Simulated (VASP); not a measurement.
MgTe (zinc blende): computed properties

These are LDA (Ceperley-Alder, Perdew-Zunger), VASP's LDA PAW potentials (set 64) (plane waves; VASP 6.6.1) values and carry that method's errors.

| Quantity | Value |
|---|---|
| space group | F-43m (216) |
| cell | a = b = c = 6.3665 Å, α = β = γ = 90.00° |
| volume per atom | 32.26 Å³/atom |
| band gap (over mesh and band path) | 2.41 eV |
| smallest direct gap (over mesh and band path) | 2.41 eV |
| band-edge character without spin-orbit coupling | direct, Γ to Γ |
| band gap with spin-orbit coupling | 2.14 eV |
| density | 3.91 g/cm³ |
| optical Γ-point spectrum without LO–TO splitting (the longitudinal mode lies higher) | 247 (×3) cm⁻¹ |

Space group F-43m (No. 216); a = 6.367 Å, b = 6.367 Å, c = 6.367 Å, α = 90.00°, β = 90.00°, γ = 90.00°

```tsv
atom	site	symmetry	x	y	z
Mg	4a	-43m	0.0000	0.0000	0.0000
Te	4d	-43m	0.7500	0.7500	0.7500
```
(The calculation used a cell of 2 atoms; values per cell refer to that cell.)

Measured: gap 3.67 eV at 2 K (computed value off by -1.26 eV), as given by arXiv:1206.3780.  Unless said otherwise, spin-orbit coupling is left out, though it shifts the bands of the heavy elements here.

The compound is MgTe in the zinc blende structure, whereas wurtzite is the usual form. It was relaxed first. Symmetry was kept, so distortions that lower it aren't found.
